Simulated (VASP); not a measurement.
# MoRu (P1) in VASP: single point with PBEsol

Aim: the single point of MoRu with PBEsol.

Program: VASP 6.6.1. These are calculated values, not measurements. Logs are shortened: lines on timing, memory, paths and dates and some standing lists are left out, and cuts for length are marked.

### Step 1. The cell of the first run

The typed cell holds 2 atoms: a = 2.828 Å, b = 2.810 Å, c = 4.590 Å, α = 90.82°, β = 89.93°, γ = 120.34°.

### Step 2. Single point, PBEsol (atoms moved at random and the cell strained at random)

The input, INCAR:

```
ALGO = Normal ; EDIFF = 1E-6
ENCUT = 600 ; GGA = PS
GGA_COMPAT = F ; ISIF = 2
ISMEAR = 0 ; LASPH = T
LCHARG = T ; LELF = T
LREAL = F ; LVHAR = T
LWAVE = F ; NBANDS = 22
NELM = 120 ; PREC = Accurate
SIGMA = 0.1
```

The input, KPOINTS:

```
k-points
0
Gamma
  16 16 8
```

The input, POSCAR:

```
MoRu
1.0
    2.8280748419     -0.0029996080      0.0017775455
   -1.4166351577      2.4265110776     -0.0202996387
    0.0028567725     -0.0360221155      4.5893603520
Mo Ru
1 1
Direct
    0.6677329852      0.3745670699     -0.0499517553
    0.3322670148      0.6254329301      0.5499517553
```

Potentials or basis: VASP PAW PBE potentials, release 64 (Mo_sv, Ru_sv).

Started as:

```sh
$ cat potpaw_PBE.64/Mo_sv/POTCAR potpaw_PBE.64/Ru_sv/POTCAR > POTCAR
$ mpirun -np 1 vasp_std > vasp.out
```

OUTCAR:

```text
EDIFF = 1E-6
   ENCUT = 600
   GGA = PS
   ISIF = 2
   ISMEAR = 0
   LASPH = T
   LREAL = F
   NELM = 120
   PREC = Accurate

 ion  position               nearest neighbor table
   1  0.668  0.375  0.950-   2 2.34   2 2.47   2 2.56   2 3.10
   2  0.332  0.625  0.550-   1 2.34   1 2.47   1 2.56   1 3.10

  LATTYP: Found a triclinic cell.
 ALAT       =     2.8098439912
 B/A-ratio  =     2.3575506686
 C/A-ratio  =     1.0064889724
 COS(alpha) =     0.0006920694
 COS(beta)  =     0.5050887275
 COS(gamma) =     0.6227863317

  Lattice vectors:

 A1 = (   1.4166351577,  -2.4265110776,   0.0202996387)
 A2 = (   0.0023387010,  -4.8140004317,  -4.5505386201)
 A3 = (   2.8280748419,  -0.0029996080,   0.0017775455)

Analysis of symmetry for initial positions (statically):
=====================================================================
 Subroutine PRICEL returns:
 Original cell was already a primitive cell.

 Routine SETGRP: Setting up the symmetry group for a
 triclinic supercell.

 Subroutine GETGRP returns: Found  1 space group operations
 (whereof  1 operations were pure point group operations)
 out of a pool of  2 trial point group operations.

The static configuration has the point symmetry C_1 .

Analysis of symmetry for dynamics (positions and initial velocities):
=====================================================================
 Subroutine PRICEL returns:
 Original cell was already a primitive cell.

 Routine SETGRP: Setting up the symmetry group for a
 triclinic supercell.

 Subroutine GETGRP returns: Found  1 space group operations
 (whereof  1 operations were pure point group operations)
 out of a pool of  2 trial point group operations.

The dynamic configuration has the point symmetry C_1 .

 Subroutine INISYM returns: Found  1 space group operations
 (whereof  1 operations are pure point group operations),
 and found     1 'primitive' translations

----------------------------------------------------------------------------------------

                                     Primitive cell

  volume of cell :      31.4723

  direct lattice vectors                    reciprocal lattice vectors
     2.828074842 -0.002999608  0.001777545     0.353815655  0.206574841  0.001401174
    -1.416635158  2.426511078 -0.020299639     0.000435375  0.412395591  0.003236642
     0.002856773 -0.036022116  4.589360352    -0.000135114  0.001744096  0.217909063

  length of vectors
     2.828076991  2.809843991  4.589502609     0.409708001  0.412408522  0.217916084

  position of ions in fractional coordinates (direct lattice)
     0.667732985  0.374567070  0.950048245
     0.332267015  0.625432930  0.549951755

  ion indices of the primitive-cell ions
   primitive index   ion index
                 1           1
                 2           2

----------------------------------------------------------------------------------------

 KPOINTS: k-points

Automatic generation of k-mesh.
 Grid dimensions read from file:
 generate k-points for:   16   16    8

 Generating k-lattice:

  Cartesian coordinates                     Fractional coordinates (reciprocal lattice)
     0.022113478  0.012910928  0.000087573     0.062500000  0.000000000 -0.000000000
     0.000027211  0.025774724  0.000202290     0.000000000  0.062500000  0.000000000
    -0.000016889  0.000218012  0.027238633     0.000000000  0.000000000  0.125000000

  Length of vectors
     0.025606750  0.025775533  0.027239511

  Shift w.r.t. Gamma in fractional coordinates (k-lattice)
     0.000000000  0.000000000  0.000000000

 Subroutine IBZKPT returns following result:
 ===========================================

 Found   1028 irreducible k-points:

 Following reciprocal coordinates:
            Coordinates               Weight
  0.000000  0.000000  0.000000      1.000000
  0.062500  0.000000  0.000000      2.000000
  0.125000  0.000000  0.000000      2.000000
  0.187500  0.000000  0.000000      2.000000
  0.250000  0.000000  0.000000      2.000000
  0.312500  0.000000  0.000000      2.000000
[... 16 lines left out ...]
 -0.187500  0.062500 -0.000000      2.000000
 -0.125000  0.062500 -0.000000      2.000000
 [... further k-points ...]
   k-points           NKPTS =   1028   k-points in BZ     NKDIM =   1028   number of bands    NBANDS=     22
   number of dos      NEDOS =    301   number of ions     NIONS =      2
   total plane-waves  NPLWV =  23040
   dimension x,y,z NGX =    24 NGY =   24 NGZ =   40
   dimension x,y,z NGXF=    48 NGYF=   48 NGZF=   80
   ions per type =               1   1
   NGX,Y,Z   is equivalent  to a cutoff of  14.11, 14.20, 14.49 a.u.
   NGXF,Y,Z  is equivalent  to a cutoff of  28.22, 28.40, 28.98 a.u.
 SYSTEM =  unknown system
   PREC   = accura    normal or accurate (medium, high low for compatibility)
   ISTART =      0    job   : 0-new  1-cont  2-samecut
   ICHARG =      2    charge: 1-file 2-atom 10-const
   ISPIN  =      1    spin polarized calculation?
   LNONCOLLINEAR =      F non collinear calculations
   LSORBIT =      F    spin-orbit coupling
   LASPH  =      T    aspherical Exc in radial PAW
   ENCUT  =  600.0 eV  44.10 Ry    6.64 a.u.   5.65  5.61  9.17*2*pi/ulx,y,z
   NELM   =    120;   NELMIN=  2; NELMDL= -5     # of ELM steps
   EDIFF  = 0.1E-05   stopping-criterion for ELM
   LREAL  =      F    real-space projection
   EDIFFG = 0.1E-04   stopping-criterion for IOM
   NSW    =      0    number of steps for IOM
   IBRION =     -1    ionic relax: 0-MD 1-quasi-New 2-CG
   NFREE  =      0    steps in history (QN), initial steepest desc. (CG)
   ISIF   =      2    stress and relaxation
   ISYM   =      2    0-nonsym 1-usesym 2-fastsym
   POTIM  = 0.5000    time-step for ionic-motion
   TEBEG  =    0.0;   TEEND  =   0.0 temperature during run
   PSTRESS=    0.0 pullay stress
   NELECT =      30.0000    total number of electrons
   NUPDOWN=      -1.0000    fix difference up-down
   EMIN   =  10.00;   EMAX   =-10.00  energy-range for DOS
   EFERMI =   0.00;   METHOD = LEGACY
   ISMEAR =     0;   SIGMA  =   0.10  broadening in eV -4-tet -1-fermi 0-gaus
   EFERMI_NEDOS =   21; number of points for ismear=-14 and -15
   IALGO  =     38    algorithm
   IMIX   =      4    mixing-type and parameters
     AMIX     =   0.40;   BMIX     =  1.00
     AMIX_MAG =   1.60;   BMIX_MAG =  1.00
  volume/ion in A,a.u.               =      15.74       106.19
  Fermi-wavevector in a.u.,A,eV,Ry     =   1.611161  3.044653 35.318547  2.595840
  Thomas-Fermi vector in A             =   2.706596
   LORBIT       =      0    0 simple, 1 ext, 2 COOP (PROOUT), +10 PAW based schemes
   GGA     = PS    functional components
   LHFCALC =     F    Hartree Fock is set to
   AEXX    =    0.0000 exact exchange contribution
   IVDW    =     0    specifies the selected vdW correction
   LEPSILON=     F    determine dielectric tensor
   LRPA    =     F    only Hartree local field effects (RPA)
 non-spin polarized calculation
 Gauss-broadening in eV      SIGMA  =   0.10
  energy-cutoff  :      600.00
  volume of cell :       31.47
 maximum number of plane-waves:      1075
   NGX = 11   NGY = 11   NGZ = 19

 number of electron      30.0000001 magnetization

 Free energy of the ion-electron system (eV)
  ---------------------------------------------------
  ext. energy  EPLUGINS =         0.00000000
  ---------------------------------------------------
  free energy    TOTEN  =       -21.01197569 eV

  energy without entropy =      -21.00338915  energy(sigma->0) =      -21.00768242

 E-fermi :  12.1169     XC(G=0): -13.3606

 val. band max:       12.1166265986   @ k =  -0.1875   0.3125  -0.0000
 cond. band min:      12.1173403208   @ k =   0.0625   0.3125   0.1250
 fundamental gap:      0.0007137222
 Fermi energy:        12.1169361346

 k-point     1 :       0.0000    0.0000    0.0000
  band No.  band energies     occupation
      1     -60.5026      2.00000
      2     -48.5977      2.00000
      3     -30.6022      2.00000
      4     -30.2983      2.00000
      5     -30.2162      2.00000
      6     -22.7376      2.00000
[... 14 lines left out ...]
     21      19.7381      0.00000
     22      25.5825      0.00000

 k-point     2 :       0.0625    0.0000    0.0000
  band No.  band energies     occupation
      1     -60.5000      2.00000
      2     -48.5918      2.00000
      3     -30.5993      2.00000
      4     -30.3120      2.00000
      5     -30.2277      2.00000
      6     -22.7338      2.00000
[... 14 lines left out ...]
     21      19.8346      0.00000
     22      25.8681      0.00000

 k-point     3 :       0.1250    0.0000    0.0000
  band No.  band energies     occupation
      1     -60.4927      2.00000
      2     -48.5748      2.00000
      3     -30.5913      2.00000
      4     -30.3574      2.00000
      5     -30.2536      2.00000
      6     -22.7232      2.00000
[... 14 lines left out ...]
     21      20.0907      0.00000
     22      26.6131      0.00000

 k-point     4 :       0.1875    0.0000    0.0000
  band No.  band energies     occupation
      1     -60.4817      2.00000
      2     -48.5493      2.00000
      3     -30.5800      2.00000
      4     -30.4343      2.00000
      5     -30.2818      2.00000
      6     -22.7078      2.00000
[... 14 lines left out ...]
     21      20.4254      0.00000
     22      26.9856      0.00000

 k-point     5 :       0.2500    0.0000    0.0000
  band No.  band energies     occupation
      1     -60.4687      2.00000
      2     -48.5191      2.00000
      3     -30.5736      2.00000
      4     -30.5231      2.00000
      5     -30.3092      2.00000
      6     -22.6963      2.00000
[... 14 lines left out ...]
     21      20.8054      0.00000
     22      25.5029      0.00000

 k-point     6 :       0.3125    0.0000    0.0000
  band No.  band energies     occupation
      1     -60.4557      2.00000
      2     -48.4886      2.00000
      3     -30.6366      2.00000
      4     -30.5439      2.00000
      5     -30.3341      2.00000
      6     -22.8486      2.00000
[... 14 lines left out ...]
     21      21.4556      0.00000
     22      23.6851      0.00000

 k-point     7 :       0.3750    0.0000    0.0000
  band No.  band energies     occupation
      1     -60.4446      2.00000
      2     -48.4627      2.00000
      3     -30.7166      2.00000
      4     -30.5352      2.00000
      5     -30.3541      2.00000
      6     -23.0081      2.00000
[... 324 lines left out ...]
      6     -22.9267      2.00000
[... 14 lines left out ...]
     21      21.8784      0.00000
     22      22.8442      0.00000

 k-point    21 :      -0.3125    0.0625   -0.0000
  band No.  band energies     occupation
      1     -60.4611      2.00000
      2     -48.5016      2.00000
      3     -30.6061      2.00000
      4     -30.5420      2.00000
      5     -30.3224      2.00000
      6     -22.7583      2.00000
[... 14 lines left out ...]
     21      21.1658      0.00000
     22      24.5861      0.00000

 k-point    22 :      -0.2500    0.0625   -0.0000
  band No.  band energies     occupation
      1     -60.4741      2.00000
      2     -48.5319      2.00000
      3     -30.5770      2.00000
      4     -30.4934      2.00000
      5     -30.2907      2.00000
      6     -22.7008      2.00000
[... 14 lines left out ...]
     21      20.6891      0.00000
     22      26.3783      0.00000

 k-point    23 :      -0.1875    0.0625   -0.0000
  band No.  band energies     occupation
      1     -60.4860      2.00000
      2     -48.5597      2.00000
      3     -30.5854      2.00000
      4     -30.4152      2.00000
      5     -30.2589      2.00000
      6     -22.7159      2.00000
[... 14 lines left out ...]
     21      20.3512      0.00000
     22      26.9415      0.00000

 k-point    24 :      -0.1250    0.0625   -0.0000
  band No.  band energies     occupation
      1     -60.4951      2.00000
      2     -48.5807      2.00000
      3     -30.5945      2.00000
      4     -30.3539      2.00000
      5     -30.2329      2.00000
      6     -22.7281      2.00000
[... 14 lines left out ...]
     21      20.0463      0.00000
     22      26.2773      0.00000

 [... further k-points ...]

------------------------ aborting loop because EDIFF is reached ----------------------------------------

  FORCE on cell =-STRESS in cart. coord.  units (eV):
  Direction    XX          YY          ZZ          XY          YZ          ZX
  --------------------------------------------------------------------------------------
  -------------------------------------------------------------------------------------
  Total       -0.0856890     -1.1475375      1.1615624     -0.2546959     -0.9530964      0.8598596
  in kB       -4.3622116    -58.4182594     59.1322278    -12.9659313    -48.5197459     43.7732984
  external PRESSURE =      -1.2160811 kB  Pullay stress =       0.0000000 kB

 VOLUME and BASIS-vectors are now :
 -----------------------------------------------------------------------------
  energy-cutoff  :      600.00
  volume of cell :       31.47
      direct lattice vectors                 reciprocal lattice vectors
     2.828074842 -0.002999608  0.001777545     0.353815655  0.206574841  0.001401174
    -1.416635158  2.426511078 -0.020299639     0.000435375  0.412395591  0.003236642
     0.002856773 -0.036022116  4.589360352    -0.000135114  0.001744096  0.217909063

 POSITION                                       TOTAL-FORCE (eV/Angst)
 -----------------------------------------------------------------------------------
      1.36049      0.87267      4.35370         0.593533     -0.781491      3.583138
      0.05524      1.49681      2.51182        -0.593533      0.781491     -3.583138
 -----------------------------------------------------------------------------------
    total drift:                               -0.000021      0.000017      0.001150

  FREE ENERGIE OF THE ION-ELECTRON SYSTEM (eV)
  ---------------------------------------------------
  free  energy   TOTEN  =       -21.0119756923 eV

  energy  without entropy=      -21.0033891524  energy(sigma->0) =      -21.00768242
```

Wall time 5.7 min (1 thread of Intel Xeon 6975P-C (Granite Rapids), shared host); peak memory 0.86 GiB.

Results:

```
Free energy            : -21.0120 eV
Pressure               : -0.1 GPa
Largest force          : 3.715 eV/Å
Band gap on the k mesh : zero (bands 15 and 16 overlap by 1.92 eV)
```

Forces on the atoms (eV/Å):
```
Mo   0.594 -0.781  3.583
Ru  -0.594  0.781 -3.583
```

Caveat: the cell differs from its parent crystal (atoms moved at random and the cell strained at random); the PAW data sets were made with another functional, which shifts forces and pressure a little.
